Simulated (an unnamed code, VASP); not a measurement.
# GaP: VASP beside the unnamed code, part 3 of 3

Aim: how closely do two programs agree when they are given the same cell, functional and k mesh? The cell is taken from a series of runs on this material, whose earlier steps may have relaxed, scaled, displaced or heated it; both programs get it as it stands.

VASP 6.6.1 and the unnamed code.

So far, gap on the k-mesh: step 4 (side by side) 1.87; step 7 (width 0.01, other smearing width, other band count) 1.64.

## 8. VASP: single point, r2SCAN, spin-orbit coupling, pair 3

Level of this step: r2SCAN, spin-orbit coupling; plane waves and PAW (Ga_d, P) (VASP).

A single point takes one fixed geometry, so differences don't come from the geometry; what else differs is listed under the comparison. The cell compared in this pair holds 39.55 Å³, against 39.24 Å³ for the pair before.

Contents of INCAR:

```
SYSTEM = GaP
PREC = Accurate
ENCUT = 440
EDIFF = 1E-06
NELM = 200
ISMEAR = 0
SIGMA = 0.01
LREAL = .FALSE.
ALGO = Normal
METAGGA = R2SCAN
LASPH = .TRUE.
LNONCOLLINEAR = .TRUE.
MAGMOM = 0 0 0 0 0 0
NBANDS = 30
GGA_COMPAT = .FALSE.
LSORBIT = .TRUE.
LORBIT = 11
LWAVE = .FALSE.
LCHARG = .FALSE.
ISIF = 2
EFERMI = MIDGAP
LMIXTAU = .TRUE.
KPAR = 2
```

Contents of POSCAR:

```
GaP
1.0
    0.0391769762      2.7240393838      2.7240393838
    2.7240393838      0.0391769762      2.7240393838
    2.7240393838      2.7240393838      0.0391769762
Ga P
1 1
Direct
    0.9989987273      0.9989987273      0.9989987273
    0.7510012727      0.7510012727      0.7510012727
```

Contents of KPOINTS:

```
Automatic mesh
0
Gamma
8 8 8
0 0 0
```

The projector-augmented-wave data sets are Ga_d and P (PBE family, release 64).

The run is started by

```sh
> mpirun -np 2 vasp_ncl
```

Numbers of over 12 decimals in the logs are rounded to 6 here.

The log of the run:

```text
[... set-up lines as in an earlier step ...]
 entering main loop
       N       E                     dE             d eps       ncg     rms          rms(c)
DAV:   1     0.111166162196E+03    0.11117E+03   -0.78472E+03  8010   0.166E+03
DAV:   2    -0.750496297029E+01   -0.11867E+03   -0.11194E+03  7584   0.426E+02
DAV:   3    -0.231959482423E+02   -0.15691E+02   -0.15493E+02  8504   0.112E+02
DAV:   4    -0.237187572604E+02   -0.52281E+00   -0.52184E+00  8824   0.222E+01
[...]
DAV:  16    -0.214556155605E+02   -0.17034E-05   -0.60754E-06  8568   0.315E-02    0.344E-03
DAV:  17    -0.214556169419E+02   -0.13814E-05   -0.14410E-06  6756   0.115E-02    0.259E-03
DAV:  18    -0.214556163502E+02    0.59168E-06   -0.32789E-07  4596   0.871E-03
   1 F= -.21455616E+02 E0= -.21455616E+02  d E =0.000000E+00  mag=     0.0000    -0.0000     0.0000
```

OUTCAR, selected parts (step 8):

```text
  Total        0.4961093      0.4961093      0.4961093     -0.2698200     -0.2698200     -0.2698200
  in kB       20.0950298     20.0950298     20.0950298    -10.9291258    -10.9291258    -10.9291258
  external PRESSURE =      20.0950298 kB  Pullay stress =       0.0000000 kB

 POSITION                                       TOTAL-FORCE (eV/Angst)
 -----------------------------------------------------------------------------------
      5.48176      5.48176      5.48176         0.000121      0.000121      0.000121
      4.12094      4.12094      4.12094        -0.000121     -0.000121     -0.000121
 -----------------------------------------------------------------------------------
    total drift:                               -0.001953     -0.001953     -0.001953

  FREE ENERGIE OF THE ION-ELECTRON SYSTEM (eV)
  ---------------------------------------------------
  free  energy   TOTEN  =       -21.4556163502 eV

  energy  without entropy=      -21.4556163502  energy(sigma->0) =      -21.45561635

 magnetization (x)
# of ion       s       p       d       tot
------------------------------------------
    1        0.000   0.000  -0.000  -0.000
    2        0.000   0.000   0.000   0.000
--------------------------------------------------
tot          0.000   0.000  -0.000   0.000

 magnetization (y)
# of ion       s       p       d       tot
------------------------------------------
    1        0.000   0.000   0.000   0.000
    2       -0.000   0.000   0.000  -0.000
--------------------------------------------------
tot         -0.000   0.000   0.000  -0.000

 magnetization (z)
# of ion       s       p       d       tot
------------------------------------------
    1        0.000   0.000   0.000   0.000
    2        0.000   0.000   0.000   0.000
--------------------------------------------------
tot          0.000   0.000   0.000   0.000

[... 1 part as in an earlier step ...]

[... 2 further parts left out ...]
[key lines of the parts left out:]
E-fermi :   5.6517
```

The run ends at a pressure of 2.01 GPa, with forces up to 2.1e-4 eV/Å.

## 9. The unnamed code: single point, r2SCAN, spin-orbit coupling, pair 3

The same cell, functional, mesh and smearing now go to the unnamed code, which takes its cutoff from its data sets.

The cell is taken from a series of runs on this material, whose earlier steps may have relaxed, scaled, displaced or heated it; both programs get it as it stands.

Contents of input.yaml:

```yaml
crystal:
  lattice:
    - [0.0391769762, 2.7240393838, 2.7240393838]
    - [2.7240393838, 0.0391769762, 2.7240393838]
    - [2.7240393838, 2.7240393838, 0.0391769762]
  atoms:
    - { symbol: Ga, position: [-0.0010012727, -0.0010012727, -0.0010012727] }
    - { symbol: P, position: [0.7510012727, 0.7510012727, 0.7510012727] }
kpoints:
  mp_grid: { grid: [8, 8, 8] }
hamiltonian:
  xc: r2scan
  pseudopotentials: { kind: paw_fr, paw: { folder: soft_1 } }
scf:
  occupations: { method: gaussian, width: 0.01 }
  n_extra_bands: 16
output:
  eigenvalues: true
  eigenstates:
    kpoints:
      - [-0.000678001, 0.437147002, 0.437147002]
      - [-0.00062812, 0.440615357, 0.440615357]
      - [0.002790353, 0.437196884, 0.440615357]
      - [0.002790353, 0.440615357, 0.437196884]
      - [0.001809767, 0.439634771, 0.442051996]
      - [-0.003095227, 0.439564228, 0.437147002]
      - [0.001809767, 0.442051996, 0.439634771]
      - [-0.003095227, 0.437147002, 0.439564228]
      - [0.004226993, 0.439634771, 0.439634771]
      - [-0.000678001, 0.434729777, 0.439564228]
      - [0.003355709, 0.441180712, 0.441180712]
      - [-0.000649202, 0.437175801, 0.441123114]
      - [-0.000649202, 0.441123114, 0.437175801]
      - [0.00329811, 0.437175801, 0.437175801]
      - [-0.000727883, 0.433678648, 0.433678648]
      - [-0.004146356, 0.437097121, 0.433678648]
      - [-0.004146356, 0.433678648, 0.437097121]
      - [-0.00316577, 0.434659234, 0.432242008]
      - [0.001739224, 0.434729777, 0.437147002]
      - [-0.00316577, 0.432242008, 0.434659234]
      - [0.001739224, 0.437147002, 0.434729777]
      - [-0.005582996, 0.434659234, 0.434659234]
      - [-0.000678001, 0.439564228, 0.434729777]
      - [-0.004711712, 0.433113292, 0.433113292]
      - [-0.000706801, 0.437118203, 0.43317089]
      - [-0.000706801, 0.43317089, 0.437118203]
      - [-0.004654113, 0.437118203, 0.437118203]
      - [-0.000490945, 0.450153332, 0.450153332]
      - [0.012328329, 0.437334059, 0.450153332]
      - [0.012328329, 0.450153332, 0.437334059]
      - [0.008651132, 0.446476135, 0.455540731]
      - [-0.009742597, 0.446211598, 0.437147002]
      - [0.008651132, 0.455540731, 0.446476135]
      - [-0.009742597, 0.437147002, 0.446211598]
      - [0.017715727, 0.446476135, 0.446476135]
      - [-0.000678001, 0.428082407, 0.446211598]
      - [0.014448412, 0.452273416, 0.452273416]
      - [-0.000570004, 0.437254999, 0.452057422]
      - [-0.000570004, 0.452057422, 0.437254999]
      - [0.014232418, 0.437254999, 0.437254999]
      - [-0.000865058, 0.424140672, 0.424140672]
      - [-0.013684331, 0.436959946, 0.424140672]
      - [-0.013684331, 0.424140672, 0.436959946]
      - [-0.010007134, 0.427817869, 0.418753274]
      - [0.008386594, 0.428082407, 0.437147002]
      - [-0.010007134, 0.418753274, 0.427817869]
      - [0.008386594, 0.437147002, 0.428082407]
      - [-0.01907173, 0.427817869, 0.427817869]
      - [-0.000678001, 0.446211598, 0.428082407]
      - [-0.015804415, 0.422020589, 0.422020589]
      - [-0.000785998, 0.437039005, 0.422236583]
      - [-0.000785998, 0.422236583, 0.437039005]
      - [-0.015588421, 0.437039005, 0.437039005]
      - [0.0, 0.5, 0.0]
      - [4.9882e-05, 0.503468355, 0.003468355]
      - [0.003468355, 0.500049882, 0.003468355]
      - [0.003468355, 0.503468355, 4.9882e-05]
      - [0.002487769, 0.502487769, 0.004904994]
      - [-0.002417225, 0.502417225, 0.0]
      - [0.002487769, 0.504904994, 0.002487769]
      - [-0.002417225, 0.5, 0.002417225]
      - [0.004904994, 0.502487769, 0.002487769]
      - [0.0, 0.497582775, 0.002417225]
      - [0.00403371, 0.50403371, 0.00403371]
      - [2.8799e-05, 0.500028799, 0.003976112]
      - [2.8799e-05, 0.503976112, 2.8799e-05]
      - [0.003976112, 0.500028799, 2.8799e-05]
      - [-4.9882e-05, 0.496531645, -0.003468355]
      - [-0.003468355, 0.499950118, -0.003468355]
      - [-0.003468355, 0.496531645, -4.9882e-05]
      - [-0.002487769, 0.497512231, -0.004904994]
      - [0.002417225, 0.497582775, 0.0]
      - [-0.002487769, 0.495095006, -0.002487769]
      - [0.002417225, 0.5, -0.002417225]
      - [-0.004904994, 0.497512231, -0.002487769]
      - [0.0, 0.502417225, -0.002417225]
      - [-0.00403371, 0.49596629, -0.00403371]
      - [-2.8799e-05, 0.499971201, -0.003976112]
      - [-2.8799e-05, 0.496023888, -2.8799e-05]
      - [-0.003976112, 0.499971201, -2.8799e-05]
      - [0.000187056, 0.51300633, 0.01300633]
      - [0.01300633, 0.500187056, 0.01300633]
      - [0.01300633, 0.51300633, 0.000187056]
      - [0.009329133, 0.509329133, 0.018393728]
      - [-0.009064595, 0.509064595, 0.0]
      - [0.009329133, 0.518393728, 0.009329133]
      - [-0.009064595, 0.5, 0.009064595]
      - [0.018393728, 0.509329133, 0.009329133]
      - [0.0, 0.490935405, 0.009064595]
      - [0.015126413, 0.515126413, 0.015126413]
      - [0.000107997, 0.500107997, 0.014910419]
      - [0.000107997, 0.514910419, 0.000107997]
      - [0.014910419, 0.500107997, 0.000107997]
      - [-0.000187056, 0.48699367, -0.01300633]
      - [-0.01300633, 0.499812944, -0.01300633]
      - [-0.01300633, 0.48699367, -0.000187056]
      - [-0.009329133, 0.490670867, -0.018393728]
      - [0.009064595, 0.490935405, 0.0]
      - [-0.009329133, 0.481606272, -0.009329133]
      - [0.009064595, 0.5, -0.009064595]
      - [-0.018393728, 0.490670867, -0.009329133]
      - [0.0, 0.509064595, -0.009064595]
      - [-0.015126413, 0.484873587, -0.015126413]
      - [-0.000107997, 0.499892003, -0.014910419]
      - [-0.000107997, 0.485089581, -0.000107997]
      - [-0.014910419, 0.499892003, -0.000107997]
      - [0.5, 0.5, 0.5]
      - [0.500049882, 0.503468355, 0.503468355]
      - [0.503468355, 0.500049882, 0.503468355]
      - [0.503468355, 0.503468355, 0.500049882]
      - [0.502487769, 0.502487769, 0.504904994]
      - [0.497582775, 0.502417225, 0.5]
      - [0.502487769, 0.504904994, 0.502487769]
      - [0.497582775, 0.5, 0.502417225]
      - [0.504904994, 0.502487769, 0.502487769]
      - [0.5, 0.497582775, 0.502417225]
      - [0.50403371, 0.50403371, 0.50403371]
      - [0.500028799, 0.500028799, 0.503976112]
      - [0.500028799, 0.503976112, 0.500028799]
      - [0.503976112, 0.500028799, 0.500028799]
      - [0.499950118, 0.496531645, 0.496531645]
      - [0.496531645, 0.499950118, 0.496531645]
      - [0.496531645, 0.496531645, 0.499950118]
      - [0.497512231, 0.497512231, 0.495095006]
      - [0.502417225, 0.497582775, 0.5]
      - [0.497512231, 0.495095006, 0.497512231]
      - [0.502417225, 0.5, 0.497582775]
      - [0.495095006, 0.497512231, 0.497512231]
      - [0.5, 0.502417225, 0.497582775]
      - [0.49596629, 0.49596629, 0.49596629]
      - [0.499971201, 0.499971201, 0.496023888]
      - [0.499971201, 0.496023888, 0.499971201]
      - [0.496023888, 0.499971201, 0.499971201]
      - [0.500187056, 0.51300633, 0.51300633]
      - [0.51300633, 0.500187056, 0.51300633]
      - [0.51300633, 0.51300633, 0.500187056]
      - [0.509329133, 0.509329133, 0.518393728]
      - [0.490935405, 0.509064595, 0.5]
      - [0.509329133, 0.518393728, 0.509329133]
      - [0.490935405, 0.5, 0.509064595]
      - [0.518393728, 0.509329133, 0.509329133]
      - [0.5, 0.490935405, 0.509064595]
      - [0.515126413, 0.515126413, 0.515126413]
      - [0.500107997, 0.500107997, 0.514910419]
      - [0.500107997, 0.514910419, 0.500107997]
      - [0.514910419, 0.500107997, 0.500107997]
      - [0.499812944, 0.48699367, 0.48699367]
      - [0.48699367, 0.499812944, 0.48699367]
      - [0.48699367, 0.48699367, 0.499812944]
      - [0.490670867, 0.490670867, 0.481606272]
      - [0.509064595, 0.490935405, 0.5]
      - [0.490670867, 0.481606272, 0.490670867]
      - [0.509064595, 0.5, 0.490935405]
      - [0.481606272, 0.490670867, 0.490670867]
      - [0.5, 0.509064595, 0.490935405]
      - [0.484873587, 0.484873587, 0.484873587]
      - [0.499892003, 0.499892003, 0.485089581]
      - [0.499892003, 0.485089581, 0.499892003]
      - [0.485089581, 0.499892003, 0.499892003]
      - [0.0, 0.0, 0.0]
      - [4.9882e-05, 0.003468355, 0.003468355]
      - [0.003468355, 4.9882e-05, 0.003468355]
      - [0.003468355, 0.003468355, 4.9882e-05]
      - [0.002487769, 0.002487769, 0.004904994]
      - [-0.002417225, 0.002417225, 0.0]
      - [0.002487769, 0.004904994, 0.002487769]
      - [-0.002417225, 0.0, 0.002417225]
      - [0.004904994, 0.002487769, 0.002487769]
      - [0.0, -0.002417225, 0.002417225]
      - [0.00403371, 0.00403371, 0.00403371]
      - [2.8799e-05, 2.8799e-05, 0.003976112]
      - [2.8799e-05, 0.003976112, 2.8799e-05]
      - [0.003976112, 2.8799e-05, 2.8799e-05]
      - [-4.9882e-05, -0.003468355, -0.003468355]
      - [-0.003468355, -4.9882e-05, -0.003468355]
      - [-0.003468355, -0.003468355, -4.9882e-05]
      - [-0.002487769, -0.002487769, -0.004904994]
      - [0.002417225, -0.002417225, 0.0]
      - [-0.002487769, -0.004904994, -0.002487769]
      - [0.002417225, 0.0, -0.002417225]
      - [-0.004904994, -0.002487769, -0.002487769]
      - [0.0, 0.002417225, -0.002417225]
      - [-0.00403371, -0.00403371, -0.00403371]
      - [-2.8799e-05, -2.8799e-05, -0.003976112]
      - [-2.8799e-05, -0.003976112, -2.8799e-05]
      - [-0.003976112, -2.8799e-05, -2.8799e-05]
      - [0.000187056, 0.01300633, 0.01300633]
      - [0.01300633, 0.000187056, 0.01300633]
      - [0.01300633, 0.01300633, 0.000187056]
      - [0.009329133, 0.009329133, 0.018393728]
      - [-0.009064595, 0.009064595, 0.0]
      - [0.009329133, 0.018393728, 0.009329133]
      - [-0.009064595, 0.0, 0.009064595]
      - [0.018393728, 0.009329133, 0.009329133]
      - [0.0, -0.009064595, 0.009064595]
      - [0.015126413, 0.015126413, 0.015126413]
      - [0.000107997, 0.000107997, 0.014910419]
      - [0.000107997, 0.014910419, 0.000107997]
      - [0.014910419, 0.000107997, 0.000107997]
      - [-0.000187056, -0.01300633, -0.01300633]
      - [-0.01300633, -0.000187056, -0.01300633]
      - [-0.01300633, -0.01300633, -0.000187056]
      - [-0.009329133, -0.009329133, -0.018393728]
      - [0.009064595, -0.009064595, 0.0]
      - [-0.009329133, -0.018393728, -0.009329133]
      - [0.009064595, 0.0, -0.009064595]
      - [-0.018393728, -0.009329133, -0.009329133]
      - [0.0, 0.009064595, -0.009064595]
      - [-0.015126413, -0.015126413, -0.015126413]
      - [-0.000107997, -0.000107997, -0.014910419]
      - [-0.000107997, -0.014910419, -0.000107997]
      - [-0.014910419, -0.000107997, -0.000107997]
      - [0.0, 0.0, 0.0]
      - [4.9882e-05, 0.003468355, 0.003468355]
      - [0.003468355, 4.9882e-05, 0.003468355]
      - [0.003468355, 0.003468355, 4.9882e-05]
      - [0.002487769, 0.002487769, 0.004904994]
      - [-0.002417225, 0.002417225, 0.0]
      - [0.002487769, 0.004904994, 0.002487769]
      - [-0.002417225, 0.0, 0.002417225]
      - [0.004904994, 0.002487769, 0.002487769]
      - [0.0, -0.002417225, 0.002417225]
      - [0.00403371, 0.00403371, 0.00403371]
      - [2.8799e-05, 2.8799e-05, 0.003976112]
      - [2.8799e-05, 0.003976112, 2.8799e-05]
      - [0.003976112, 2.8799e-05, 2.8799e-05]
      - [-4.9882e-05, -0.003468355, -0.003468355]
      - [-0.003468355, -4.9882e-05, -0.003468355]
      - [-0.003468355, -0.003468355, -4.9882e-05]
      - [-0.002487769, -0.002487769, -0.004904994]
      - [0.002417225, -0.002417225, 0.0]
      - [-0.002487769, -0.004904994, -0.002487769]
      - [0.002417225, 0.0, -0.002417225]
      - [-0.004904994, -0.002487769, -0.002487769]
      - [0.0, 0.002417225, -0.002417225]
      - [-0.00403371, -0.00403371, -0.00403371]
      - [-2.8799e-05, -2.8799e-05, -0.003976112]
      - [-2.8799e-05, -0.003976112, -2.8799e-05]
      - [-0.003976112, -2.8799e-05, -2.8799e-05]
      - [0.000187056, 0.01300633, 0.01300633]
      - [0.01300633, 0.000187056, 0.01300633]
      - [0.01300633, 0.01300633, 0.000187056]
      - [0.009329133, 0.009329133, 0.018393728]
      - [-0.009064595, 0.009064595, 0.0]
      - [0.009329133, 0.018393728, 0.009329133]
      - [-0.009064595, 0.0, 0.009064595]
      - [0.018393728, 0.009329133, 0.009329133]
      - [0.0, -0.009064595, 0.009064595]
      - [0.015126413, 0.015126413, 0.015126413]
      - [0.000107997, 0.000107997, 0.014910419]
      - [0.000107997, 0.014910419, 0.000107997]
      - [0.014910419, 0.000107997, 0.000107997]
      - [-0.000187056, -0.01300633, -0.01300633]
      - [-0.01300633, -0.000187056, -0.01300633]
      - [-0.01300633, -0.01300633, -0.000187056]
      - [-0.009329133, -0.009329133, -0.018393728]
      - [0.009064595, -0.009064595, 0.0]
      - [-0.009329133, -0.018393728, -0.009329133]
      - [0.009064595, 0.0, -0.009064595]
      - [-0.018393728, -0.009329133, -0.009329133]
      - [0.0, 0.009064595, -0.009064595]
      - [-0.015126413, -0.015126413, -0.015126413]
      - [-0.000107997, -0.000107997, -0.014910419]
      - [-0.000107997, -0.014910419, -0.000107997]
      - [-0.014910419, -0.000107997, -0.000107997]
magnetization:
  noncollinear: true
  spin_orbit: true
checkpoint:
  read: start.run
  write: ck
  compress: false
  write_wavefunctions: false
  write_every: 100000
```

The run is started by

```sh
> dft run input.yaml --threads 4 --pin off --max-ram 9216MiB --backend cpu --events-out ev --progress --plain --runs-dir out
```

The log of the run:

```text
[...]
Crystal: 2 atoms, lattice volume = 39.555 Å³
Basis set: ecut = 500 eV, 977 PW (Γ), exchange–correlation on 120×120×120 points (64 copies of the dense FFT grid, shifted against one another)
Bands: 34, of which v1, the nominal top of the filled ones, is band 18 counted from 1 (17 counted from 0)
Symmetry: 6 space group operations + 6 with time reversal
[...]
k-point 0: bands = [... 14 lower, 7.2256, 7.2256, 7.2720, 7.2720, 9.7112, 9.7112, 11.1882, 11.1882, ... 12 higher]
  k-point 1: bands = [... 14 lower, 6.8244, 6.8251, 6.9898, 6.9926, 10.1213, 10.1244, 11.5729, 11.6041, ... 12 higher]
  k-point 2: bands = [... 14 lower, 6.3596, 6.3604, 6.5052, 6.5088, 9.7383, 9.7408, 12.1430, 12.1526, ... 12 higher]
  k-point 64: bands = [... 14 lower, 6.0560, 6.0560, 6.1244, 6.1244, 9.5399, 9.5399, 12.2940, 12.2940, ... 12 higher]
[key lines of the parts left out:]
SCF converged after 3 iterations
Magnetization: |M| = 0.0000 μB,  M = (+0.0000, +0.0000, +0.0000) μB
Free energy (F): -4547.762860 eV
Fermi energy:    8.127384 eV
```

Elapsed: 54 s, on 4 threads of Intel Xeon at 2.50GHz (Skylake/Cascade Lake), shared host; peak memory 0.79 GiB.

Between step 7 and this run (cell volume +0.8 %) the value for the gap on the k-mesh moves from 1.64 to 1.71.

## 10. Differences

The two programs side by side:

| quantity | unnamed code | VASP | difference |
| --- | --- | --- | --- |
| gap on the k mesh (eV) | 1.711 | 1.714 | -0.004 |

A gap on the mesh is an upper bound, since the band edges may lie between its points.

## 11. What came out

```json
{
  "difference in gap on the k mesh (single point, r2SCAN, spin-orbit coupling, pair 1)": "-0.0071 eV",
  "difference in gap on the k mesh (single point, r2SCAN, spin-orbit coupling, pair 2)": "-0.0033 eV",
  "difference in gap on the k mesh (single point, r2SCAN, spin-orbit coupling, pair 3)": "-0.0036 eV"
}
```

The difference in gap on the k mesh is -0.0071 eV (single point, r2SCAN, spin-orbit coupling, pair 1), within the 0.08 eV picked in this series as the mark of a large difference. 3 further pairs of this series are not shown here. How closely two codes agree says nothing of how well the functional describes the real material.

[Lines on the potential files, build, host, timing and source positions are cut from VASP's logs without a mark.]

[Logs are printed without paths, hosts, clocks, repeated set-up lines and the standing remarks that a program may print on its own settings, such as how far it seeks lower states.]

[Hosts, paths, dates, database ids (printed as entryN), source tags and the programs' standing remarks are cut or masked in the printed files.]

[VASP runs that did not converge can be left out without a line of their own.]
